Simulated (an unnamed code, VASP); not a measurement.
## AlCo in two plane-wave programs

One calculation is typed for both programs; each brings its own data sets. How far apart do they land? The cell is taken from a series of runs on this material, whose earlier steps may have relaxed, scaled, displaced or heated it; both programs get it as it stands.

Main program and level: unnamed code; plane waves, with VASP 6.6.1 beside it; PBEsol.

## Step 1: The structure

The structure is tetragonal, space group P4/mmm (No. 123). Conventional cell: a = 2.879 Å, b = 2.879 Å, c = 2.781 Å, α = 90.00°, β = 90.00°, γ = 90.00°. Nearest to Al lie 8 Co at 2.47 Å. Co has 8 Al at 2.47 Å nearest. Farther neighbours are not listed.

Structure file:

```xyz
2
Lattice="2.8787 0.0000 0.0000 0.0000 2.8787 0.0000 0.0000 0.0000 2.7810" Properties=species:S:1:pos:R:3 pbc="T T T"
Al    0.0000    0.0000    0.0000
Co    1.4393    1.4393    1.3905
```

## Step 2: VASP: zone-centre phonons, PBEsol

Second derivatives magnify differences that forces hide, and they need a tight electronic threshold.

Lines of VASP's logs that name or quote its potential files are left out.

File INCAR:

```
SYSTEM = AlCo
PREC = Accurate
ENCUT = 600
EDIFF = 1E-08
NELM = 120
ISMEAR = 1
SIGMA = 0.2
LREAL = .FALSE.
ALGO = Normal
GGA = PS
NBANDS = 12
LASPH = .TRUE.
LORBIT = 11
LWAVE = .FALSE.
LCHARG = .FALSE.
ISIF = 2
IBRION = 8
GGA_COMPAT = .FALSE.
KPAR = 2
```

File POSCAR:

```
AlCo
1.0
    2.8786531072      0.0000000000      0.0000000000
    0.0000000000      2.8786531072      0.0000000000
    0.0000000000      0.0000000000      2.7810172892
Al Co
1 1
Direct
    0.0000000000      0.0000000000      0.0000000000
    0.5000000000      0.5000000000      0.5000000000
```

File KPOINTS:

```
Automatic mesh
0
Gamma
16 16 16
0 0 0
```

PAW data sets: Al and Co (PBE family, release 64).

On the command line:

```console
mpirun -np 2 vasp_std
```

Numbers of over 12 decimals in the logs are rounded to 6 here.

The log of the run:

```text
[banner, memory and clock lines left out]
running    2 mpi-ranks, on    1 nodes
 distrk:  each k-point on    1 cores,    2 groups
 distr:  one band on    1 cores,    1 groups

 POSCAR found type information on POSCAR AlCo
 POSCAR found :  2 types and       2 ions
|                                                                             |
|               ----> ADVICE to this user running VASP <----                  |
|                                                                             |
|     You enforced a specific xc type in the INCAR file but a different       |
|     [... a line on the potential file left out ...]
|     I HOPE YOU KNOW WHAT YOU ARE DOING!                                     |
|                                                                             |

 LDA part: xc-table for (Slater+PW92), standard interpolation
 POSCAR, INCAR and KPOINTS ok, starting setup
 FFT: planning ... GRIDC
 FFT: planning ... GRID_SOFT
 FFT: planning ... GRID
 WAVECAR not read
 entering main loop
       N       E                     dE             d eps       ncg     rms          rms(c)
DAV:   1     0.391724949229E+02    0.39172E+02   -0.57608E+03  9808   0.118E+03
DAV:   2    -0.132142730248E+02   -0.52387E+02   -0.48146E+02 10008   0.190E+02
DAV:   3    -0.149395257361E+02   -0.17253E+01   -0.17100E+01 11832   0.408E+01
DAV:   4    -0.149668357277E+02   -0.27310E-01   -0.27300E-01 10944   0.460E+00
DAV:   5    -0.149677348306E+02   -0.89910E-03   -0.89908E-03 12008   0.925E-01    0.134E+01
DAV:   6    -0.180796872433E+02   -0.31120E+01   -0.70087E+01 10820   0.113E+02    0.186E+01
DAV:   7    -0.131060121300E+02    0.49737E+01   -0.32398E+01 10940   0.721E+01    0.191E+00
DAV:   8    -0.130769557984E+02    0.29056E-01   -0.21531E-01 10592   0.374E+00    0.118E+00
DAV:   9    -0.130627723725E+02    0.14183E-01   -0.22150E-02 12912   0.186E+00    0.325E-01
DAV:  10    -0.130622182581E+02    0.55411E-03   -0.49500E-04 11124   0.175E-01    0.137E-01
DAV:  11    -0.130621974054E+02    0.20853E-04   -0.23700E-05 12092   0.439E-02    0.133E-02
DAV:  12    -0.130621966835E+02    0.72192E-06   -0.20101E-06 12928   0.145E-02    0.553E-03
DAV:  13    -0.130621965882E+02    0.95220E-07   -0.19750E-07 11832   0.353E-03    0.112E-03
DAV:  14    -0.130621966212E+02   -0.32915E-07   -0.56716E-09  6888   0.646E-04    0.346E-04
DAV:  15    -0.130621966302E+02   -0.90081E-08   -0.98285E-10  5640   0.325E-04
   1 F= -.13062197E+02 E0= -.13062051E+02  d E =-.435890E-03
 Linear response reoptimize wavefunctions to high precision
DAV:   1    -0.130621966336E+02   -0.34292E-08   -0.25840E-10  6208   0.151E-04
DAV:   2    -0.130621966336E+02   -0.39790E-11   -0.49390E-11  5460   0.783E-05
 Linear response DOF=           4
 Linear response progress:
  Degree of freedom:   1/  4
       N       E                     dE             d eps       ncg     rms          rms(c)
RMM:   1    -0.618603512180E-02   -0.61860E-02    0.25826E-03 39116   0.641E-01
RMM:   2    -0.587997247061E-02    0.30606E-03   -0.10381E-04 26096   0.231E-01    0.613E-02
RMM:   3    -0.586468550427E-02    0.15287E-04   -0.12580E-04 28277   0.860E-02    0.296E-02
RMM:   4    -0.594376747865E-02   -0.79082E-04   -0.47185E-05 28333   0.503E-02    0.609E-03
RMM:   5    -0.594968794877E-02   -0.59205E-05   -0.29702E-06 28928   0.127E-02    0.223E-03
RMM:   6    -0.595105782512E-02   -0.13699E-05   -0.19874E-07 26621   0.449E-03    0.147E-03
RMM:   7    -0.595119351951E-02   -0.13569E-06   -0.34831E-08 26164   0.254E-03    0.646E-04
RMM:   8    -0.595103518233E-02    0.15834E-06   -0.11720E-08 30742   0.729E-04    0.318E-04
RMM:   9    -0.595140453387E-02   -0.36935E-06   -0.11146E-09 30678   0.192E-04    0.162E-05
RMM:  10    -0.595136685359E-02    0.37680E-07   -0.12364E-10 31357   0.613E-05    0.221E-05
RMM:  11    -0.595138238298E-02   -0.15529E-07   -0.11537E-10 30794   0.234E-05    0.796E-06
RMM:  12    -0.595138260595E-02   -0.22297E-09   -0.49004E-11 31338   0.124E-05    0.170E-06
 first order change of Fermi-energy   0.91433E-04
 force on displaced ion       1 direction 1 :  -7.212   0.000   0.000
 Linear response progress:
  Degree of freedom:   2/  4
       N       E                     dE             d eps       ncg     rms          rms(c)
RMM:   1    -0.554816010160E-02   -0.55482E-02    0.31145E-04 21440   0.583E-01
RMM:   2    -0.528649174122E-02    0.26167E-03   -0.13832E-04 14742   0.203E-01    0.549E-02
RMM:   3    -0.528319909919E-02    0.32926E-05   -0.87364E-05 15725   0.723E-02    0.279E-02
RMM:   4    -0.535579729690E-02   -0.72598E-04   -0.35298E-05 15687   0.441E-02    0.559E-03
RMM:   5    -0.536199722746E-02   -0.61999E-05   -0.18293E-06 16091   0.109E-02    0.215E-03
RMM:   6    -0.536359340128E-02   -0.15962E-05   -0.67637E-08 16321   0.238E-03    0.513E-04
RMM:   7    -0.536340197380E-02    0.19143E-06   -0.96719E-09 16320   0.751E-04    0.414E-04
RMM:   8    -0.536344426365E-02   -0.42290E-07   -0.34648E-10 15270   0.373E-04    0.299E-04
RMM:   9    -0.536370903296E-02   -0.26477E-06    0.12022E-10 17104   0.130E-04    0.972E-06
RMM:  10    -0.536369539458E-02    0.13638E-07    0.13023E-10 17158   0.419E-05    0.282E-05
RMM:  11    -0.536370523351E-02   -0.98389E-08    0.11507E-11 17077   0.182E-05    0.673E-07
 first order change of Fermi-energy   0.84451E-04
 force on displaced ion       1 direction 3 :   0.000   0.000  -7.210
 Linear response progress:
  Degree of freedom:   3/  4
       N       E                     dE             d eps       ncg     rms          rms(c)
RMM:   1    -0.168141221822E+00   -0.16814E+00   -0.10596E-01 26189   0.258E+00
RMM:   2    -0.167745332047E+00    0.39589E-03   -0.25790E-03 26197   0.531E-01    0.164E-01
RMM:   3    -0.167698201250E+00    0.47131E-04   -0.17204E-04 27507   0.108E-01    0.977E-02
RMM:   4    -0.168068810131E+00   -0.37061E-03   -0.20089E-04 29213   0.107E-01    0.730E-03
RMM:   5    -0.168036901323E+00    0.31909E-04   -0.50660E-06 30029   0.229E-02    0.514E-03
RMM:   6    -0.168024662375E+00    0.12239E-04   -0.39752E-07 26918   0.742E-03    0.386E-03
RMM:   7    -0.167990705273E+00    0.33957E-04   -0.11530E-07 26661   0.440E-03    0.202E-04
RMM:   8    -0.167988192928E+00    0.25123E-05   -0.19663E-08 31340   0.117E-03    0.750E-05
RMM:   9    -0.167987892421E+00    0.30051E-06   -0.72293E-09 31612   0.293E-04    0.288E-05
RMM:  10    -0.167987931593E+00   -0.39172E-07   -0.59766E-09 32211   0.115E-04    0.104E-05
RMM:  11    -0.167987976109E+00   -0.44516E-07   -0.60487E-09 31333   0.664E-05    0.280E-06
RMM:  12    -0.167987947545E+00    0.28564E-07   -0.60439E-09 32385   0.507E-05    0.938E-07
RMM:  13    -0.167987945076E+00    0.24694E-08   -0.60488E-09 29745   0.466E-05    0.197E-07
 first order change of Fermi-energy   0.13452E-02
 force on displaced ion       2 direction 1 :  -7.221   0.000   0.000
 Linear response progress:
  Degree of freedom:   4/  4
       N       E                     dE             d eps       ncg     rms          rms(c)
RMM:   1    -0.166955409126E+00   -0.16696E+00   -0.10384E-01 14594   0.258E+00
RMM:   2    -0.166878931594E+00    0.76478E-04   -0.26506E-03 14568   0.524E-01    0.167E-01
RMM:   3    -0.166748694005E+00    0.13024E-03   -0.17101E-04 15245   0.111E-01    0.100E-01
RMM:   4    -0.167058498380E+00   -0.30980E-03   -0.25052E-04 16041   0.120E-01    0.837E-03
RMM:   5    -0.167039324239E+00    0.19174E-04   -0.63420E-06 16527   0.269E-02    0.661E-03
RMM:   6    -0.167025783415E+00    0.13541E-04   -0.30712E-07 15186   0.601E-03    0.532E-03
RMM:   7    -0.166973958640E+00    0.51825E-04   -0.38668E-07 14967   0.673E-03    0.745E-04
RMM:   8    -0.166974305090E+00   -0.34645E-06   -0.41917E-08 16988   0.176E-03    0.405E-04
RMM:   9    -0.166977701964E+00   -0.33969E-05   -0.15011E-08 16133   0.978E-04    0.142E-04
RMM:  10    -0.166976214976E+00    0.14870E-05   -0.46444E-09 16891   0.343E-04    0.289E-05
RMM:  11    -0.166976330207E+00   -0.11523E-06   -0.33184E-09 17775   0.100E-04    0.143E-05
RMM:  12    -0.166976443702E+00   -0.11350E-06   -0.35899E-09 17371   0.697E-05    0.376E-06
RMM:  13    -0.166976431673E+00    0.12029E-07   -0.33653E-09 17812   0.460E-05    0.115E-06
RMM:  14    -0.166976421780E+00    0.98930E-08   -0.34254E-09 16842   0.394E-05    0.202E-07
 first order change of Fermi-energy   0.24782E-02
 force on displaced ion       2 direction 3 :  -0.000   0.000  -7.215
 Linear response finished
```

From OUTCAR (step 2):

```text
ion  position               nearest neighbor table
   1  0.000  0.000  0.000-   2 2.47   2 2.47   2 2.47   2 2.47   2 2.47   2 2.47   2 2.47   2 2.47

  LATTYP: Found a simple tetragonal cell.
 ALAT       =     2.8786531072
 C/A-ratio  =     0.9660828122

 Subroutine GETGRP returns: Found 16 space group operations
 (whereof 16 operations were pure point group operations)

The static configuration has the point symmetry D_4h.

 Found    405 irreducible k-points:

   k-points           NKPTS =    405   k-points in BZ     NKDIM =    405   number of bands    NBANDS=     12

   dimension x,y,z NGX =    24 NGY =   24 NGZ =   24
   dimension x,y,z NGXF=    48 NGYF=   48 NGZF=   48

   ENCUT  =  600.0 eV  44.10 Ry    6.64 a.u.   5.75  5.75  5.55*2*pi/ulx,y,z

   NELECT =      12.0000    total number of electrons

 k-points in reciprocal lattice and weights: Automatic mesh
   0.00000000  0.00000000  0.00000000       0.000
   0.06250000  0.00000000  0.00000000       0.001
   0.12500000  0.00000000  0.00000000       0.001
   0.18750000  0.00000000  0.00000000       0.001
   0.25000000  0.00000000  0.00000000       0.001
   0.31250000  0.00000000  0.00000000       0.001
   0.37500000  0.00000000  0.00000000       0.001
   0.43750000  0.00000000  0.00000000       0.001
   0.50000000  0.00000000  0.00000000       0.000
[...]
0.50000000  0.43750000  0.50000000       0.001
   0.50000000  0.50000000  0.50000000       0.000

 average (electrostatic) potential at core
       1 -68.8934       2 -77.5588

  Total       -0.9327845     -0.9327845      0.0099708      0.0000000      0.0000000      0.0000000
  in kB      -64.8499354    -64.8499354      0.6932010      0.0000000      0.0000000      0.0000000
  external PRESSURE =     -43.0022233 kB  Pullay stress =       0.0000000 kB

  energy-cutoff  :      600.00
  volume of cell :       23.05
      direct lattice vectors                 reciprocal lattice vectors
     2.878653107  0.000000000  0.000000000     0.347384684  0.000000000  0.000000000
     0.000000000  2.878653107  0.000000000     0.000000000  0.347384684  0.000000000
     0.000000000  0.000000000  2.781017289     0.000000000  0.000000000  0.359580648

 POSITION                                       TOTAL-FORCE (eV/Angst)
 -----------------------------------------------------------------------------------
      0.00000      0.00000      0.00000         0.000000      0.000000      0.000000
      1.43933      1.43933      1.39051         0.000000      0.000000      0.000000
 -----------------------------------------------------------------------------------
    total drift:                                0.000000     -0.000000     -0.000000

 Eigenvectors and eigenvalues of the dynamical matrix
 ----------------------------------------------------

   1 f  =    9.761124 THz    61.330953 2PiTHz  325.596060 cm-1    40.368748 meV
             X         Y         Z           dx          dy          dz
      0.000000  0.000000  0.000000     0.000000    0.828064    0.000000
      1.439327  1.439327  1.390509     0.000000   -0.560634    0.000000

   2 f  =    9.761124 THz    61.330953 2PiTHz  325.596060 cm-1    40.368748 meV
             X         Y         Z           dx          dy          dz
      0.000000  0.000000  0.000000     0.828064    0.000000    0.000000
      1.439327  1.439327  1.390509    -0.560634    0.000000    0.000000

   3 f  =    9.758532 THz    61.314664 2PiTHz  325.509587 cm-1    40.358027 meV
             X         Y         Z           dx          dy          dz
      0.000000  0.000000  0.000000     0.000000    0.000000    0.828117
      1.439327  1.439327  1.390509     0.000000    0.000000   -0.560555

   4 f/i=    0.001845 THz     0.011594 2PiTHz    0.061553 cm-1     0.007632 meV
             X         Y         Z           dx          dy          dz
      0.000000  0.000000  0.000000     0.000000    0.000000   -0.560555
      1.439327  1.439327  1.390509     0.000000    0.000000   -0.828117

   5 f/i=    0.002777 THz     0.017448 2PiTHz    0.092629 cm-1     0.011485 meV
             X         Y         Z           dx          dy          dz
      0.000000  0.000000  0.000000     0.000000   -0.560634    0.000000
      1.439327  1.439327  1.390509     0.000000   -0.828064    0.000000

   6 f/i=    0.002777 THz     0.017448 2PiTHz    0.092629 cm-1     0.011485 meV
             X         Y         Z           dx          dy          dz
      0.000000  0.000000  0.000000    -0.560634    0.000000    0.000000
      1.439327  1.439327  1.390509    -0.828064    0.000000    0.000000

 ELASTIC MODULI CONTR FROM IONIC RELAXATION (kBar)
 Direction    XX          YY          ZZ          XY          YZ          ZX
 --------------------------------------------------------------------------------
 XX           0.0000      0.0000      0.0000      0.0000      0.0000      0.0000
 YY           0.0000      0.0000      0.0000      0.0000      0.0000      0.0000
 ZZ           0.0000      0.0000      0.0000      0.0000      0.0000      0.0000
 XY           0.0000      0.0000      0.0000      0.0000      0.0000      0.0000
 YZ           0.0000      0.0000      0.0000      0.0000      0.0000      0.0000
 ZX           0.0000      0.0000      0.0000      0.0000      0.0000      0.0000
 --------------------------------------------------------------------------------
```

This run has no spin polarisation, so a moment on Co, if there is one, isn't seen. Energies printed during the response cycles are not total energies of the cell.

(Continued in part 2 of 2.)

[Lines on the potential files, build, host, timing and source positions are cut from VASP's logs without a mark.]

[Logs are printed without paths, hosts, clocks, repeated set-up lines and the standing remarks that a program may print on its own settings, such as how far it seeks lower states.]

[Hosts, paths, dates, database ids (printed as entryN), source tags and the programs' standing remarks are cut or masked in the printed files.]

[VASP runs that did not converge can be left out without a line of their own.]
